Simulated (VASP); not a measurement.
# Li3Cu (I4/mmm) in VASP: a series of runs

One crystal, Li3Cu, is run at these levels: PBEsol; tasks: single point.

Program: VASP 6.6.1. These are calculated values, not measurements. Logs are shortened: lines on timing, memory, paths and dates and some standing lists are left out, and cuts for length are marked.

## (1) The crystal as given

Symmetry: I4/mmm, No. 139, tetragonal system. Conventional cell: a = 4.047 Å, b = 4.047 Å, c = 7.184 Å, α = 90.00°, β = 90.00°, γ = 90.00°. Li (site symmetry -4m2) is surrounded by 8 Li at 2.71 to 2.86 Å and 4 Cu at 2.71 Å. Li (site symmetry 4/mmm) has 8 Li at 2.71 Å and 4 Cu at 2.86 Å as nearest neighbours. Cu (site symmetry 4/mmm) has 12 Li at 2.71 to 2.86 Å as nearest neighbours.

The cell comes from a database or a generator and needn't be the stable form of this composition.

## (2) Single point, PBEsol

INCAR reads:

```
PREC = Accurate
ENCUT = 520
EDIFF = 1E-6
ISMEAR = 1
SIGMA = 0.1
LREAL = False
LASPH = True
NELM = 100
ALGO = Normal
ISIF = 2
LWAVE = False
LCHARG = False
GGA = PS
NBANDS = 18
```

KPOINTS reads:

```
regular mesh
0
Gamma
  3 3 3
```

POSCAR reads:

```
Li3Cu
1.0
    4.5926070000      0.0000000000      0.0000000000
    1.0268251435      4.4763455163      0.0000000000
   -2.8097164603     -2.2381730677      2.8614880374
Li Cu
3 1
Direct
    0.7500000000      0.2500000000      0.5000000000
    0.2500000000      0.7500000000      0.5000000000
    0.5000000000      0.5000000000      0.0000000000
    0.0000000000      0.0000000000      0.0000000000
```

Potentials or basis: VASP PAW PBE potentials, release 64 (Li_sv, Cu).

The run is started by

```bash
> cat potpaw_PBE.64/Li_sv/POTCAR potpaw_PBE.64/Cu/POTCAR > POTCAR
> mpirun -np 1 vasp_std > vasp.out
```

OUTCAR:

```text
PREC = Accurate
   ENCUT = 520
   EDIFF = 1E-6
   ISMEAR = 1
   LREAL = False
   LASPH = True
   NELM = 100
   ISIF = 2
   GGA = PS

 ion  position               nearest neighbor table
   1  0.750  0.250  0.500-
   2  0.250  0.750  0.500-
   3  0.500  0.500  0.000-
   4  0.000  0.000  0.000-

  LATTYP: Found a body centered tetragonal cell.
 ALAT       =     4.0467556320
 C/A-ratio  =     1.7753495541

  Lattice vectors:

 A1 = (   4.5926070000,   0.0000000000,   0.0000000000)
 A2 = (   1.0268251435,   4.4763455163,   0.0000000000)
 A3 = (  -2.8097164603,  -2.2381730677,   2.8614880374)

Analysis of symmetry for initial positions (statically):
=====================================================================
 Subroutine PRICEL returns:
 Original cell was already a primitive cell.

 Routine SETGRP: Setting up the symmetry group for a
 body centered tetragonal supercell.

 Subroutine GETGRP returns: Found 16 space group operations
 (whereof 16 operations were pure point group operations)
 out of a pool of 16 trial point group operations.

The static configuration has the point symmetry D_4h.

Analysis of symmetry for dynamics (positions and initial velocities):
=====================================================================
 Subroutine PRICEL returns:
 Original cell was already a primitive cell.

 Routine SETGRP: Setting up the symmetry group for a
 body centered tetragonal supercell.

 Subroutine GETGRP returns: Found 16 space group operations
 (whereof 16 operations were pure point group operations)
 out of a pool of 16 trial point group operations.

The dynamic configuration has the point symmetry D_4h.

 Subroutine INISYM returns: Found 16 space group operations
 (whereof 16 operations are pure point group operations),
 and found     1 'primitive' translations

----------------------------------------------------------------------------------------

                                     Primitive cell

  volume of cell :      58.8267

  direct lattice vectors                    reciprocal lattice vectors
     4.592607000  0.000000000  0.000000000     0.217741252 -0.049947483  0.174734286
     1.026825143  4.476345516  0.000000000     0.000000000  0.223396518  0.174734286
    -2.809716460 -2.238173068  2.861488037     0.000000000  0.000000000  0.349468524

  length of vectors
     4.592607000  4.592607000  4.592607000     0.283616069  0.283616069  0.349468524
[... 67 lines left out ...]
   LREAL  =      F    real-space projection
   EDIFFG = 0.1E-04   stopping-criterion for IOM
   NSW    =      0    number of steps for IOM
   IBRION =     -1    ionic relax: 0-MD 1-quasi-New 2-CG
   NFREE  =      0    steps in history (QN), initial steepest desc. (CG)
   ISIF   =      2    stress and relaxation
   ISYM   =      2    0-nonsym 1-usesym 2-fastsym
   POTIM  = 0.5000    time-step for ionic-motion
   TEBEG  =    0.0;   TEEND  =   0.0 temperature during run
   PSTRESS=    0.0 pullay stress
   NELECT =      20.0000    total number of electrons
   NUPDOWN=      -1.0000    fix difference up-down
   EMIN   =  10.00;   EMAX   =-10.00  energy-range for DOS
   EFERMI =   0.00;   METHOD = LEGACY
   ISMEAR =     1;   SIGMA  =   0.10  broadening in eV -4-tet -1-fermi 0-gaus
   EFERMI_NEDOS =   21; number of points for ismear=-14 and -15
   IALGO  =     38    algorithm
   IMIX   =      4    mixing-type and parameters
     AMIX     =   0.40;   BMIX     =  1.00
     AMIX_MAG =   1.60;   BMIX_MAG =  1.00
  volume/ion in A,a.u.               =      14.71        99.25
  Fermi-wavevector in a.u.,A,eV,Ry     =   1.142597  2.159196 17.762797  1.305529
  Thomas-Fermi vector in A             =   2.279295
   LORBIT       =      0    0 simple, 1 ext, 2 COOP (PROOUT), +10 PAW based schemes
   GGA     = PS    functional components
   LHFCALC =     F    Hartree Fock is set to
   AEXX    =    0.0000 exact exchange contribution
   IVDW    =     0    specifies the selected vdW correction
   LEPSILON=     F    determine dielectric tensor
   LRPA    =     F    only Hartree local field effects (RPA)
 non-spin polarized calculation
 Methfessel and Paxton  Order N= 1 SIGMA  =   0.10
  energy-cutoff  :      520.00
  volume of cell :       58.83
 maximum number of plane-waves:      1621
 NGX is ok and might be reduce to    36
   NGX = 17   NGY = 17   NGZ = 17

 number of electron      20.0000010 magnetization

 Free energy of the ion-electron system (eV)
  ---------------------------------------------------
  ext. energy  EPLUGINS =         0.00000000
  ---------------------------------------------------
  free energy    TOTEN  =        -9.87584017 eV

  energy without entropy =       -9.87489074  energy(sigma->0) =       -9.87552369

 E-fermi :   2.1760     XC(G=0):  -8.8037

 val. band max:        1.9889346451   @ k =   0.3333  -0.0000   0.0000
 cond. band min:       2.2293752876   @ k =   0.3333   0.3333  -0.0000
 fundamental gap:      0.2404406425
 Fermi energy:         2.1759508376

 k-point     1 :       0.0000    0.0000    0.0000
  band No.  band energies     occupation
      1     -43.0741      2.00000
      2     -42.7180      2.00000
      3     -42.6920      2.00000
      4      -2.7257      2.00000
      5      -0.2315      2.00000
      6      -0.1028      2.00000
[... 103 lines left out ...]
      5      -0.2039      2.00000
      6      -0.0684      2.00000
[... 10 lines left out ...]
     17      13.2418      0.00000
     18      13.2566      0.00000

------------------------ aborting loop because EDIFF is reached ----------------------------------------

  FORCE on cell =-STRESS in cart. coord.  units (eV):
  Direction    XX          YY          ZZ          XY          YZ          ZX
  --------------------------------------------------------------------------------------
  -------------------------------------------------------------------------------------
  Total        0.3123549      0.3401169      0.3883202     -0.0605128     -0.0000000     -0.0000001
  in kB        8.5071501      9.2632621     10.5761054     -1.6480988     -0.0000011     -0.0000014
  external PRESSURE =       9.4488392 kB  Pullay stress =       0.0000000 kB

 VOLUME and BASIS-vectors are now :
 -----------------------------------------------------------------------------
  energy-cutoff  :      520.00
  volume of cell :       58.83
      direct lattice vectors                 reciprocal lattice vectors
     4.592607000  0.000000000  0.000000000     0.217741252 -0.049947483  0.174734286
     1.026825143  4.476345516  0.000000000     0.000000000  0.223396518  0.174734286
    -2.809716460 -2.238173068  2.861488037     0.000000000  0.000000000  0.349468524

 POSITION                                       TOTAL-FORCE (eV/Angst)
 -----------------------------------------------------------------------------------
      2.29630     -0.00000      1.43074         0.000000      0.000000      0.000000
      0.51341      2.23817      1.43074        -0.000000     -0.000000     -0.000000
      2.80972      2.23817      0.00000         0.000000     -0.000000      0.000000
      0.00000      0.00000      0.00000         0.000000     -0.000000      0.000000
 -----------------------------------------------------------------------------------
    total drift:                                0.000000      0.000000      0.000000

  FREE ENERGIE OF THE ION-ELECTRON SYSTEM (eV)
  ---------------------------------------------------
  free  energy   TOTEN  =        -9.8758401721 eV

  energy  without entropy=       -9.8748907404  energy(sigma->0) =       -9.87552369
```

OSZICAR:

```text
N       E                     dE             d eps       ncg     rms          rms(c)
DAV:   1     0.111288914461E+03    0.11129E+03   -0.93126E+03   216   0.132E+03
DAV:   2     0.330861086873E+01   -0.10798E+03   -0.10209E+03   218   0.294E+02
DAV:   3    -0.112323149414E+02   -0.14541E+02   -0.14024E+02   408   0.724E+01
DAV:   4    -0.118406635533E+02   -0.60835E+00   -0.60289E+00   280   0.190E+01
DAV:   5    -0.118879539599E+02   -0.47290E-01   -0.47264E-01   366   0.424E+00    0.159E+01
DAV:   6    -0.172010643622E+02   -0.53131E+01   -0.58807E+01   232   0.178E+02    0.147E+01
DAV:   7    -0.106597825902E+02    0.65413E+01   -0.15074E+01   270   0.497E+01    0.541E+00
DAV:   8    -0.999524235371E+01    0.66454E+00   -0.10049E+00   266   0.178E+01    0.222E+00
DAV:   9    -0.986847890276E+01    0.12676E+00   -0.33843E-01   336   0.101E+01    0.191E-01
DAV:  10    -0.988209343799E+01   -0.13615E-01   -0.10482E-01   336   0.370E+00    0.620E-01
DAV:  11    -0.987853374804E+01    0.35597E-02   -0.91523E-03   322   0.117E+00    0.406E-01
DAV:  12    -0.987816498452E+01    0.36876E-03   -0.29855E-04   382   0.157E-01    0.384E-01
DAV:  13    -0.987606158808E+01    0.21034E-02   -0.26772E-03   278   0.109E+00    0.130E-01
DAV:  14    -0.987582309819E+01    0.23849E-03   -0.97332E-04   304   0.508E-01    0.398E-02
DAV:  15    -0.987584222360E+01   -0.19125E-04   -0.13999E-04   358   0.110E-01    0.157E-02
DAV:  16    -0.987584050215E+01    0.17215E-05   -0.11014E-05   324   0.473E-02    0.463E-03
DAV:  17    -0.987584017208E+01    0.33007E-06   -0.51404E-07   126   0.103E-02
   1 F= -.98758402E+01 E0= -.98755237E+01  d E =-.949432E-03
```

Run time: 22 s. Hardware: 1 thread of AMD EPYC 7R43 (Zen 3), shared host; peak memory 0.16 GiB.

What came out:

```
Free energy            : -9.8758 eV
Band gap on the k mesh : none (metal or under the smearing width)
```

Caveat: the k mesh is coarse (spacing up to 0.73 Å⁻¹), so the values aren't converged; the cutoff is under 1.25 times the usual one of these potentials, so pressure, stress and relaxed cells hold a basis-set (Pulay) error; the PAW data sets were made with another functional, which shifts forces and pressure a little.

## (3) Single point, PBEsol

INCAR reads:

```
SYSTEM = Li3Cu
  ALGO = Normal
  EDIFF = 1E-6
  ENCUT = 520
  GGA = PS
  ISIF = 2
  ISMEAR = 1
  LASPH = .True.
  LCHARG = .True.
  LELF = .True.
  LREAL = .False.
  LVHAR = .True.
  LWAVE = .False.
  NBANDS = 18
  NELM = 80
  PREC = Accurate
  SIGMA = 0.1
```

KPOINTS reads:

```
k-points
0
Gamma
  4 4 4
  0 0 0
```

POSCAR is that of step 2.

Potentials or basis: VASP PAW PBE potentials, release 64 (Li_sv, Cu).

The run is started by

```bash
> cat potpaw_PBE.64/Li_sv/POTCAR potpaw_PBE.64/Cu/POTCAR > POTCAR
> mpirun -np 1 vasp_std > vasp.out
```

OUTCAR:

```text
SYSTEM = Li3Cu
   EDIFF = 1E-6
   ENCUT = 520
   GGA = PS
   ISIF = 2
   ISMEAR = 1
   LASPH = .True.
   LREAL = .False.
   NELM = 80
   PREC = Accurate

 ion  position               nearest neighbor table
   1  0.750  0.250  0.500-
   2  0.250  0.750  0.500-
   3  0.500  0.500  0.000-
   4  0.000  0.000  0.000-

[... 458 lines left out ...]
------------------------ aborting loop because EDIFF is reached ----------------------------------------

  FORCE on cell =-STRESS in cart. coord.  units (eV):
  Direction    XX          YY          ZZ          XY          YZ          ZX
  --------------------------------------------------------------------------------------
  -------------------------------------------------------------------------------------
  Total        0.0696673     -0.0536649     -0.2678081      0.2688274      0.0000000      0.0000000
  in kB        1.8974257     -1.4615908     -7.2938952      7.3216549      0.0000008      0.0000010
  external PRESSURE =      -2.2860201 kB  Pullay stress =       0.0000000 kB

 VOLUME and BASIS-vectors are now :
 -----------------------------------------------------------------------------
  energy-cutoff  :      520.00
  volume of cell :       58.83
      direct lattice vectors                 reciprocal lattice vectors
     4.592607000  0.000000000  0.000000000     0.217741252 -0.049947483  0.174734286
     1.026825143  4.476345516  0.000000000     0.000000000  0.223396518  0.174734286
    -2.809716460 -2.238173068  2.861488037     0.000000000  0.000000000  0.349468524

 POSITION                                       TOTAL-FORCE (eV/Angst)
 -----------------------------------------------------------------------------------
      2.29630     -0.00000      1.43074        -0.000000     -0.000000     -0.000000
      0.51341      2.23817      1.43074        -0.000000      0.000000      0.000000
      2.80972      2.23817      0.00000         0.000000      0.000000      0.000000
      0.00000      0.00000      0.00000         0.000000      0.000000      0.000000
 -----------------------------------------------------------------------------------
    total drift:                                0.000000      0.000000      0.000000

  FREE ENERGIE OF THE ION-ELECTRON SYSTEM (eV)
  ---------------------------------------------------
  free  energy   TOTEN  =        -9.9695682437 eV

  energy  without entropy=       -9.9657076728  energy(sigma->0) =       -9.96828139
```

OSZICAR:

```text
N       E                     dE             d eps       ncg     rms          rms(c)
DAV:   1     0.104840659802E+03    0.10484E+03   -0.91856E+03   468   0.128E+03
DAV:   2     0.243327279879E+01   -0.10241E+03   -0.96783E+02   472   0.279E+02
DAV:   3    -0.114309751499E+02   -0.13864E+02   -0.13526E+02   870   0.670E+01
DAV:   4    -0.119945631280E+02   -0.56359E+00   -0.54854E+00   670   0.177E+01
DAV:   5    -0.120393258073E+02   -0.44763E-01   -0.44730E-01   728   0.484E+00    0.155E+01
DAV:   6    -0.167436375649E+02   -0.47043E+01   -0.51498E+01   502   0.166E+02    0.143E+01
DAV:   7    -0.106200709018E+02    0.61236E+01   -0.14342E+01   610   0.483E+01    0.504E+00
DAV:   8    -0.100437972767E+02    0.57627E+00   -0.96059E-01   580   0.173E+01    0.182E+00
DAV:   9    -0.997087026514E+01    0.72927E-01   -0.23419E-01   784   0.660E+00    0.403E-01
DAV:  10    -0.997261280302E+01   -0.17425E-02   -0.48468E-02   676   0.375E+00    0.449E-01
DAV:  11    -0.997197844428E+01    0.63436E-03   -0.30680E-02   602   0.343E+00    0.355E-01
DAV:  12    -0.996992787345E+01    0.20506E-02   -0.30741E-03   604   0.110E+00    0.133E-01
DAV:  13    -0.996956847307E+01    0.35940E-03   -0.58753E-04   678   0.456E-01    0.223E-02
DAV:  14    -0.996956743719E+01    0.10359E-05   -0.96365E-05   790   0.910E-02    0.349E-03
DAV:  15    -0.996956851313E+01   -0.10759E-05   -0.81393E-06   708   0.294E-02    0.556E-03
DAV:  16    -0.996956824370E+01    0.26943E-06   -0.66763E-07   340   0.928E-03
   1 F= -.99695682E+01 E0= -.99682814E+01  d E =-.386057E-02
```

It took 46 s on 1 thread of AMD EPYC 7R43 (Zen 3), shared host; peak memory 0.16 GiB.

What came out:

- Free energy: -9.9696 eV
- Band gap on the k mesh: none (metal or under the smearing width)

Levels at points of the mesh, in eV from the Fermi level:
| k point | band 8 | band 9 | band 10 | band 11 | band 12 | band 13 |
| --- | --- | --- | --- | --- | --- | --- |
| (0.00, 0.00, 0.00) | -2.54 | -2.46 | 3.26 | 4.06 | 4.06 | 4.77 |
| (0.50, 0.00, 0.00) | -2.44 | -2.26 | -1.93 | 2.04 | 2.64 | 4.19 |
| (0.50, 0.50, 0.00) | -2.37 | -1.72 | -0.85 | -0.20 | -0.11 | 3.10 |
| (0.50, 0.50, 0.50) | -2.44 | -2.32 | -1.93 | 1.17 | 1.17 | 4.78 |

Caveat: the k mesh is coarse (spacing up to 0.55 Å⁻¹), so the values aren't converged; the cutoff is under 1.25 times the usual one of these potentials, so pressure, stress and relaxed cells hold a basis-set (Pulay) error; the PAW data sets were made with another functional, which shifts forces and pressure a little.
